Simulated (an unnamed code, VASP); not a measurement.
**Cross-check of CaF2 (Fluorite) between VASP and the unnamed code**

Aim: how closely do two programs agree when they are given the same cell, functional and k mesh? The cell is taken from a series of runs on this material, whose earlier steps may have relaxed, scaled, displaced or heated it; both programs get it as it stands.

Calculated with the unnamed code; plane waves, with VASP 6.6.1 beside it; HSE06 with D3(BJ).

## (1) The structure

It takes space group Fm-3m (No. 225, cubic). Conventional cell: a = 5.462 Å, b = 5.462 Å, c = 5.462 Å, α = 90.00°, β = 90.00°, γ = 90.00°. Nearest to Ca lie 8 F at 2.37 Å. Nearest to F lie 4 Ca at 2.37 Å. Farther neighbours and most contacts between anions are not listed.

## (2) VASP: single point, HSE06 with D3(BJ)

A single point takes one fixed geometry, so differences don't come from the geometry; what else differs is listed under the comparison.

Lines of VASP's logs that name or quote its potential files are left out.

The run reads the wave functions of an earlier VASP run, which isn't shown here.

INCAR reads:

```
SYSTEM = CaF2
PREC = Accurate
ENCUT = 520
EDIFF = 1E-06
NELM = 100
ISMEAR = 0
SIGMA = 0.01
LREAL = .FALSE.
ALGO = Normal
LHFCALC = .TRUE.
AEXX = 0.25
GGA = PE
HFSCREEN = 0.208
IVDW = 12
VDW_S6 = 1
VDW_S8 = 2.31
VDW_A1 = 0.383
VDW_A2 = 5.685
LASPH = .TRUE.
NBANDS = 18
PRECFOCK = Fast
LORBIT = 11
LWAVE = .FALSE.
LCHARG = .FALSE.
KPAR = 8
ISIF = 2
```

POSCAR reads:

```
CaF2
1.0
    0.0000000000      2.7310000000      2.7310000000
    2.7310000000      0.0000000000      2.7310000000
    2.7310000000      2.7310000000      0.0000000000
Ca F
1 2
Direct
    0.0000000000      0.0000000000      0.0000000000
    0.2500000000      0.2500000000      0.2500000000
    0.7500000000      0.7500000000      0.7500000000
```

KPOINTS reads:

```
Automatic mesh
0
Gamma
5 5 5
0 0 0
```

Potentials, in the order of the species: Ca_sv and F (PBE family, release 64).

On the command line:

```sh
> mpirun -np 8 vasp_std
```

Numbers of over 12 decimals in the logs are rounded to 6 here.

Output:

```text
[banner, memory and clock lines left out]
running    8 mpi-ranks, on    1 nodes
 distrk:  each k-point on    1 cores,    8 groups
 distr:  one band on    1 cores,    1 groups

 POSCAR found type information on POSCAR CaF
 POSCAR found :  2 types and       3 ions
|                                                                             |
|           W    W    AA    RRRRR   N    N  II  N    N   GGGG   !!!           |
|           W    W   A  A   R    R  NN   N  II  NN   N  G    G  !!!           |
|           W    W  A    A  R    R  N N  N  II  N N  N  G       !!!           |
|           W WW W  AAAAAA  RRRRR   N  N N  II  N  N N  G  GGG   !            |
|           WW  WW  A    A  R   R   N   NN  II  N   NN  G    G                |
|           W    W  A    A  R    R  N    N  II  N    N   GGGG   !!!           |
|                                                                             |
|     For optimal performance we recommend to set                             |
|       NCORE = 2 up to number-of-cores-per-socket                            |
|     NCORE specifies how many cores store one orbital (NPAR=cpu/NCORE).      |
|     This setting can greatly improve the performance of VASP for DFT.       |
|     The default, NCORE=1 might be grossly inefficient on modern             |
|     multi-core architectures or massively parallel machines. Do your        |
|     Unfortunately you need to use the default for GW and RPA                |
|     calculations (for HF NCORE is supported but not extensively tested      |
|     yet).                                                                   |
|                                                                             |

 LDA part: xc-table for (Slater+PW92), standard interpolation
 found WAVECAR, reading the header
 POSCAR, INCAR and KPOINTS ok, starting setup
 FFT: planning ... GRIDC
 FFT: planning ... GRID_SOFT
 FFT: planning ... GRID
 reading WAVECAR
 the WAVECAR file was read successfully
 initial charge from wavefunction
 entering main loop
       N       E                     dE             d eps       ncg     rms          rms(c)
DAV:   1    -0.206057442286E+02   -0.20606E+02   -0.48707E-01   408   0.764E+00    0.659E-01
DAV:   2    -0.205984766571E+02    0.72676E-02   -0.44762E-02   408   0.227E+00    0.322E-01
DAV:   3    -0.205967784135E+02    0.16982E-02   -0.98068E-03   428   0.842E-01    0.240E-01
DAV:   4    -0.205963786016E+02    0.39981E-03   -0.73233E-04   510   0.239E-01    0.146E-01
DAV:   5    -0.205961559148E+02    0.22269E-03   -0.21088E-04   448   0.140E-01    0.725E-02
DAV:   6    -0.205960952532E+02    0.60662E-04   -0.37803E-05   464   0.653E-02    0.397E-02
DAV:   7    -0.205960741044E+02    0.21149E-04   -0.79771E-06   456   0.326E-02    0.238E-02
DAV:   8    -0.205960679699E+02    0.61345E-05   -0.40311E-06   448   0.201E-02    0.146E-02
DAV:   9    -0.205960664368E+02    0.15330E-05   -0.10213E-06   346   0.119E-02    0.876E-03
DAV:  10    -0.205960661740E+02    0.26286E-06   -0.52081E-07   306   0.784E-03
   1 F= -.21177349E+02 E0= -.21177349E+02  d E =-.446869E-49
```

OUTCAR, selected parts (step 2):

```text
ion  position               nearest neighbor table
   1  0.000  0.000  0.000-   3 2.37   3 2.37   3 2.37   2 2.37   3 2.37   2 2.37   2 2.37   2 2.37

  LATTYP: Found a face centered cubic cell.
 ALAT       =     5.4620000000

 Subroutine GETGRP returns: Found 48 space group operations
 (whereof 48 operations were pure point group operations)

The static configuration has the point symmetry O_h .

 Found     10 irreducible k-points:

   k-points           NKPTS =     10   k-points in BZ     NKDIM =    125   number of bands    NBANDS=     18

   dimension x,y,z NGX =    30 NGY =   30 NGZ =   30
   dimension x,y,z NGXF=    60 NGYF=   60 NGZF=   60

   ENCUT  =  520.0 eV  38.22 Ry    6.18 a.u.   7.18  7.18  7.18*2*pi/ulx,y,z

   NELECT =      24.0000    total number of electrons

 k-points in reciprocal lattice and weights: Automatic mesh
   0.00000000  0.00000000  0.00000000       0.008
   0.20000000  0.00000000  0.00000000       0.064
   0.40000000  0.00000000  0.00000000       0.064
   0.20000000  0.20000000  0.00000000       0.048
   0.40000000  0.20000000  0.00000000       0.192
  -0.40000000  0.20000000  0.00000000       0.192
  -0.20000000  0.20000000  0.00000000       0.096
   0.40000000  0.40000000  0.00000000       0.048
  -0.40000000  0.40000000  0.00000000       0.096
  -0.40000000  0.40000000  0.20000000       0.192

  exchange ACFDT corr.  =         0.00000000  see jH, gK, PRB 81, 115126

 average (electrostatic) potential at core
       1 -40.9176       2 -69.5583       3 -69.5583

 E-fermi :  -2.5317

 k-point     1 :       0.0000    0.0000    0.0000
  band No.  band energies     occupation
    ...
      8      -4.7693      2.00000
      9      -4.7692      2.00000
     10      -2.8401      2.00000
     11      -2.8401      2.00000
     12      -2.8399      2.00000
     13       6.7671      0.00000
     14       9.2373      0.00000
     15       9.2373      0.00000
     16      11.5126      0.00000
     17      11.5126      0.00000
    ...

 k-point     2 :       0.2000    0.0000    0.0000
  band No.  band energies     occupation
    ...
      8      -4.5899      2.00000
      9      -4.4590      2.00000
     10      -3.2449      2.00000
     11      -3.0169      2.00000
     12      -3.0168      2.00000
     13       7.7094      0.00000
     14       9.3122      0.00000
     15       9.3122      0.00000
     16      11.1662      0.00000
     17      11.4098      0.00000
    ...

 k-point     3 :       0.4000    0.0000    0.0000
  band No.  band energies     occupation
    ...
      8      -4.2201      2.00000
      9      -3.9818      2.00000
     10      -3.7872      2.00000
     11      -3.3706      2.00000
     12      -3.3705      2.00000
     13       9.2899      0.00000
     14       9.4388      0.00000
     15       9.4388      0.00000
     16      10.6667      0.00000
     17      11.2443      0.00000
    ...

 Edisp (eV)   -0.58128

  Total      -0.42614    -0.42614    -0.42614     0.00000     0.00000     0.00000
  in kB     -16.75973   -16.75973   -16.75973     0.00000     0.00000     0.00000
  external pressure =      -16.76 kB  Pullay stress =        0.00 kB

  energy-cutoff  :      520.00
  volume of cell :       40.74
      direct lattice vectors                 reciprocal lattice vectors
     0.000000000  2.731000000  2.731000000    -0.183083120  0.183083120  0.183083120
     2.731000000  0.000000000  2.731000000     0.183083120 -0.183083120  0.183083120
     2.731000000  2.731000000  0.000000000     0.183083120  0.183083120 -0.183083120

 POSITION                                       TOTAL-FORCE (eV/Angst)
 -----------------------------------------------------------------------------------
      0.00000      0.00000      0.00000         0.000000      0.000000     -0.000000
      1.36550      1.36550      1.36550         0.000000      0.000000      0.000000
      4.09650      4.09650      4.09650        -0.000000     -0.000000     -0.000000
 -----------------------------------------------------------------------------------
    total drift:                                0.000000      0.000000     -0.000000

  FREE ENERGIE OF THE ION-ELECTRON SYSTEM (eV)
  ---------------------------------------------------
  free  energy   TOTEN  =       -21.1773491660 eV

  energy  without entropy=      -21.1773491660  energy(sigma->0) =      -21.17734917

 total charge
# of ion       s       p       d       tot
------------------------------------------
    1        2.017   5.873   0.180   8.070
    2        1.742   4.428   0.000   6.170
    3        1.742   4.428   0.000   6.170
--------------------------------------------------
tot          5.500  14.729   0.180  20.409

[... 3 further parts left out ...]
```

The PAW data sets were made with PBE, which is usual practice but a small mismatch for other functionals.

## (3) the unnamed code: single point, HSE06 with D3(BJ)

Unnamed-code runs on PAW files that the input asks for by source.

The same cell, functional and mesh now go to the unnamed code, which takes its cutoff from its data sets.

input.yaml reads:

```yaml
crystal:
  lattice:
    - [0.0, 2.731, 2.731]
    - [2.731, 0.0, 2.731]
    - [2.731, 2.731, 0.0]
  atoms:
    - { symbol: Ca, position: [0.0, 0.0, 0.0] }
    - { symbol: F, position: [0.25, 0.25, 0.25] }
    - { symbol: F, position: [0.75, 0.75, 0.75] }
kpoints:
  mp_grid: { grid: [5, 5, 5] }
hamiltonian:
  xc: hse06
  pseudopotentials: { kind: paw, source: dft }
  dispersion: d3bj
scf:
  occupations: { method: fixed }
  n_extra_bands: 5
  lower_state_search: "off"
  convergence: { dr2_threshold: 1.0e-09 }
output:
  eigenvalues: true
```

On the command line:

```sh
> dft run input.yaml --threads 8 --pin off --max-ram 18432MiB --backend cpu --events-out ev --progress --plain --runs-dir out
```

Output:

```text
scf.n_extra_bands = 5 over 12 filled bands (N_el = 24.0): the run solves 17 bands
Engine: dft, aarch64-unknown-linux-gnu
Pseudopotentials: kind: paw
Pseudopotential: Ca, paw, valence charge 10, recommended cutoff 520 eV (normal), Ca.paw
Pseudopotential: F, paw, valence charge 7, recommended cutoff 1050 eV (normal), F.paw
Functional definition: HSE06
  parameter a = 0.25
  parameter omega = 0.11/bohr
  exchange = pbe_x - a*pbe_x_sr(omega) + a*exact_x_sr(omega)
  correlation = pbe_c
davidson cushion auto → on  (no smearing: the cushion is to keep the highest requested band from converging to the state above it; pin scf.eigensolver.cushion to override)
Crystal: 3 atoms, lattice volume = 40.738 Å³
Basis set: ecut = 1050 eV, 3143 PW (Γ)
Bands: 17, of which v1, the nominal top of the filled ones, is band 12 counted from 1 (11 counted from 0)
Symmetry: 48 space group operations
Space group: Fm-3m (ITA 225), of the structure as read, at distance tolerance 3.4e-5 Å
k-points: 10 of 125
Non-local potential: Ca, projectors of the file, l = 0: 2, l = 1: 2, l = 2: 2, l = 3: 1
Non-local potential: F, projectors of the file, l = 0: 2, l = 1: 2, l = 2: 1
PAW form: soft (Blöchl's): semilocal exchange-correlation on the pseudo side does not see the compensation charge
PAW frozen core: Ca, regenerated for the run's functional, and the local potential with it (the file was generated under x = pbe(κ = 0.804, μ = 0.219515), c = pbe(β = 0.066725))
PAW frozen core: F, regenerated for the run's functional, and the local potential with it (the file was generated under x = pbe(κ = 0.804, μ = 0.219515), c = pbe(β = 0.066725))
PAW one-centre angular grid: Ca, 194 points (default); XC on 64 Gauss nodes
PAW one-centre angular grid: F, 110 points (default); XC on 64 Gauss nodes
Initial density: superposition of atomic densities (chi_scale 0.1, normalization cell, long waves kept (reshape's long-wave potential 0.00 eV rms))
Initial wavefunctions: pseudopotential atomic-orbital guess
Functional: x = pbe(κ = 0.804, μ = 0.219515), c = pbe(β = 0.066725), warm-up for x = pbe(κ = 0.804, μ = 0.219515) + 0.25 (exact − pbe) at short range (hse, ω = 0.207870 Å⁻¹), c = pbe(β = 0.066725); HSE06 as pw.x's `hse` composes it (authors' and Libxc's form: `xc: wpbeh`)
SCF iter   1: F=—  HF=-3443.580127 eV  |F-HF|=—  |Δ(HF+E_count)|=         —  Δρ=1.68e-1  dr2=1.10e1  ethr=1.00e-1  ⟨swp⟩=5.5  Hψ=637  notcnv=0
preconditioner: auto → none  [insulator: Δε(μ)=4.185 eV  Ē_g=15.816 eV  n_scr=14 (ndim 8)  ℏωp=27.3 eV  f_vac=0.000]
SCF iter   2: F=—  HF=-3441.403017 eV  |F-HF|=—  |Δ(HF+E_count)|=    2.18e0  Δρ=1.21e-1  dr2=3.66e0  ethr=4.58e-2  ⟨swp⟩=3.8  Hψ=515  notcnv=0
iter 3 solved again at ethr=3.91e-4 eV; its pass at ethr=1.52e-2 eV (dr2=9.39e-2 eV) is discarded
SCF iter   3: F=—  HF=-3440.383394 eV  |F-HF|=—  |Δ(HF+E_count)|=    1.02e0  Δρ=1.73e-2  dr2=9.33e-2  ethr=3.91e-4  ⟨swp⟩=3.0  Hψ=838  notcnv=0
SCF iter   4: F=—  HF=-3440.401275 eV  |F-HF|=—  |Δ(HF+E_count)|=   1.79e-2  Δρ=7.23e-3  dr2=1.08e-2  ethr=3.89e-4  ⟨swp⟩=3.0  Hψ=432  notcnv=0
SCF iter   5: F=-3440.407417 eV  HF=-3440.408142 eV  |F-HF|=7.24e-4  |Δ(HF+E_count)|=   6.87e-3  Δρ=1.55e-3  dr2=8.64e-4  ethr=4.51e-5  ⟨swp⟩=3.6  Hψ=449  notcnv=0
SCF 1 stopped early in 5 iterations: F = -3440.407417 eV  dr2 = 8.64e-4
  greatest PAW one-centre occupation: 0.895 electrons in one spin orbital (limit 2), on the Ca atom at site 0 (counted from 0), in its partial waves of l = 0
Initial density: handed on by an earlier stage of this run
Initial wavefunctions: those handed on with the density
Functional: x = pbe(κ = 0.804, μ = 0.219515) + 0.25 (exact − pbe) at short range (hse, ω = 0.207870 Å⁻¹), c = pbe(β = 0.066725); HSE06 as pw.x's `hse` composes it (authors' and Libxc's form: `xc: wpbeh`)
Exchange kernel: α = 0.2500, screened, ω = 0.2079 Å⁻¹, Wigner–Seitz truncation, v(0) = 1042.7955 eV·Å³, q-mesh 5×5×5, nearest image of the exchange supercell L = 19.31 Å, pair-density grid 24×24×24, without the augmentation charges, whose exchange is taken in its separable form by FFT convolution over the k-point mesh (sized by the pseudopotential files, 36×36×36 at the most), smooth part of the exact exchange by density-matrix convolution
Frozen-core exchange: fock
SCF iter   1: F=—  HF=-3440.986912 eV  |F-HF|=—  |Δ(HF+E_count)|=         —  Δρ=1.19e-2  dr2=6.57e-2  ethr=3.60e-5  ⟨swp⟩=5.7  Hψ=722  notcnv=0
preconditioner: auto → none  [insulator: Δε(μ)=9.602 eV  Ē_g=22.012 eV  n_scr=14 (ndim 8)  ℏωp=27.3 eV  f_vac=0.117]
SCF iter   2: F=—  HF=-3440.966471 eV  |F-HF|=—  |Δ(HF+E_count)|=   2.04e-2  Δρ=3.77e-3  dr2=6.39e-3  ethr=3.60e-5  ⟨swp⟩=4.0  Hψ=562  notcnv=0
SCF iter   3: F=—  HF=-3440.970978 eV  |F-HF|=—  |Δ(HF+E_count)|=   4.51e-3  Δρ=1.10e-3  dr2=4.67e-4  ethr=2.30e-5  ⟨swp⟩=3.0  Hψ=507  notcnv=0
SCF iter   4: F=—  HF=-3440.970846 eV  |F-HF|=—  |Δ(HF+E_count)|=   1.32e-4  Δρ=3.86e-4  dr2=7.19e-5  ethr=1.59e-6  ⟨swp⟩=3.0  Hψ=429  notcnv=0
SCF iter   5: F=—  HF=-3440.970955 eV  |F-HF|=—  |Δ(HF+E_count)|=   1.08e-4  Δρ=3.72e-4  dr2=2.80e-5  ethr=2.41e-7  ⟨swp⟩=3.5  Hψ=488  notcnv=0
SCF iter   6: F=-3440.970945 eV  HF=-3440.970946 eV  |F-HF|=7.73e-7  |Δ(HF+E_count)|=   8.73e-6  Δρ=5.35e-5  dr2=1.57e-6  ethr=1.13e-7  ⟨swp⟩=3.0  Hψ=433  notcnv=0
SCF 2 stopped early in 6 iterations: F = -3440.970945 eV  dr2 = 1.57e-6
  greatest PAW one-centre occupation: 0.900 electrons in one spin orbital (limit 2), on the Ca atom at site 0 (counted from 0), in its partial waves of l = 0
hybrid outer 1: dexx = +7.648e-3 eV, tail = 5.72e-6 eV
Exchange kernel: α = 0.2500, screened, ω = 0.2079 Å⁻¹, Wigner–Seitz truncation, v(0) = 1042.7955 eV·Å³, q-mesh 5×5×5, nearest image of the exchange supercell L = 19.31 Å, pair-density grid 24×24×24, without the augmentation charges, whose exchange is taken in its separable form by FFT convolution over the k-point mesh (sized by the pseudopotential files, 36×36×36 at the most), smooth part of the exact exchange by density-matrix convolution
Frozen-core exchange: fock
SCF iter   1: F=—  HF=-3440.970895 eV  |F-HF|=—  |Δ(HF+E_count)|=         —  Δρ=2.75e-5  dr2=6.87e-8  ethr=1.19e-7  ⟨swp⟩=3.1  Hψ=417  notcnv=0
preconditioner: auto → none  [insulator: Δε(μ)=9.425 eV  Ē_g=21.798 eV  n_scr=14 (ndim 8)  ℏωp=27.3 eV  f_vac=0.126]
SCF iter   2: F=—  HF=-3440.970895 eV  |F-HF|=—  |Δ(HF+E_count)|=   1.80e-7  Δρ=1.92e-5  dr2=1.58e-7  ethr=2.68e-10  ⟨swp⟩=4.3  Hψ=591  notcnv=0
SCF iter   3: F=—  HF=-3440.970895 eV  |F-HF|=—  |Δ(HF+E_count)|=   4.48e-8  Δρ=1.27e-5  dr2=5.97e-8  ethr=2.68e-10  ⟨swp⟩=3.3  Hψ=433  notcnv=0
iter 4 solved again at ethr=1.00e-12 eV; its pass at ethr=2.44e-10 eV (dr2=9.87e-11 eV) is discarded
SCF iter   4: F=-3440.970895 eV  HF=-3440.970895 eV  |F-HF|=1.91e-11  |Δ(HF+E_count)|=   2.13e-8  Δρ=7.35e-7  dr2=5.83e-10  ethr=1.00e-12  ⟨swp⟩=3.2  Hψ=973  notcnv=0
SCF 3 converged in 4 iterations: F = -3440.970895 eV  dr2 = 5.83e-10
hybrid outer 2: dexx = +7.191e-8 eV, tail = 1.75e-9 eV, Δε = 1.17e-3 eV (about 2.23e-5 eV left of the loop's levels)
hybrid SCF converged: 2 outer / 10 inner (+5 warm-up), last move |dexx| = 7.19e-8 eV, tail = 1.75e-9 eV
Stability not checked: this state was not tested for a lower state beside it, because the functional holds exact exchange (a hybrid, or Hartree-Fock), whose exchange loop this test does not read (fock_operator; see scf.lower_state_search)
Free energy (F): -3440.970895 eV
Frozen-core exchange: fock
Harris-Foulkes:  -3440.970895 eV  (|F-HF|=1.91e-11)
Internal energy: -3440.970895 eV  (E = F + TS)
E sigma→0 (E₀):  -3440.970895 eV
Fermi energy:    1.646405 eV
--- Per-component energies (eV) ---
  E_band       = -239.592881
  E_kinetic    = 991.972352
  E_local      = -2455.199969  (includes V_loc(G=0)·N_el)
  E_nonlocal   = 577.098249
  E_hartree    = 641.244622
  E_xc         = -299.205447
  E_vxc        = -369.602749  (∫ρ·V_xc dr)
  E_exx        = -82.446309  (= α·E_x^exact, valence–valence)
  E_paw        = -1180.249161  (= ΣΔE_a)
  E_vpaw       = -101.458140  (= ΣTr[D̂ρ^β])
  E_aug_tail   = 0.000164  (compensation charges beyond the density's cutoff)
  E_ewald      = -1633.390363
  E_disp       = -0.581409  (pairwise vdW)
  E_core_change = -0.213623  (= ΣΔE_core)
  E_smearing   = -0.000000  (= −TS)
  E_closure    = -0.000000  (closes the sum)
  Σ components = -3440.970895   (vs F -3440.970895, Δ=0.00e0)
--- Band table (eV; the first three rows and the last of 10) ---
  k-point 0: bands = [... 8 lower, -0.4798, 1.4415, 1.4415, 1.4415, 11.0712, 13.5178, 13.5178, 15.7822, ... 1 higher]
  k-point 1: bands = [... 8 lower, -0.1723, 1.0398, 1.2651, 1.2651, 12.0112, 13.5926, 13.5926, 15.4375, ... 1 higher]
  k-point 2: bands = [... 8 lower, 0.3016, 0.5001, 0.9110, 0.9110, 13.5818, 13.7193, 13.7193, 14.9482, ... 1 higher]
  k-point 9: bands = [... 8 lower, 0.3711, 0.8194, 1.3729, 1.4845, 12.5713, 14.1122, 14.3287, 14.4967, ... 1 higher]
```

Run time: 6.6 s. Hardware: 8 threads of Arm Neoverse V2, shared host; peak memory 3 GiB.

## (4) Comparison

Known differences besides the potentials themselves: exact exchange at q = 0 is treated differently, which shows on coarse meshes; VASP keeps PBE cores, the unnamed code makes them for the functional; fixed occupations in the unnamed code, narrow Gaussian smearing in VASP; the cutoff is 1050 eV in the unnamed code and 520 eV in VASP; VASP takes a coarser grid for exact exchange (PRECFOCK = Fast). Total energies have different zeros and are not compared.

The two programs side by side:

| quantity | unnamed code | VASP | difference |
| --- | --- | --- | --- |
| gap on the k mesh (eV) | 9.425 | 9.402 | +0.023 |

A gap on the mesh is an upper bound, since the band edges may lie between its points.

## (5) Outcome

```
difference in gap on the k mesh (single point, HSE06 with D3(BJ)) : 0.023 eV
```

In words: The difference in gap on the k mesh is 0.023 eV (single point, HSE06 with D3(BJ)), within the 0.08 eV picked in this series as the mark of a large difference. Such differences can come from data sets, numerical settings and the points named under the comparisons, not from the functional's error against experiment.

[Lines on the potential files, build, host, timing and source positions are cut from VASP's logs without a mark.]

[Logs are printed without paths, hosts, clocks, repeated set-up lines and the standing remarks that a program may print on its own settings, such as how far it seeks lower states.]

[Hosts, paths, dates, database ids (printed as entryN), source tags and the programs' standing remarks are cut or masked in the printed files.]

[VASP runs that did not converge can be left out without a line of their own.]
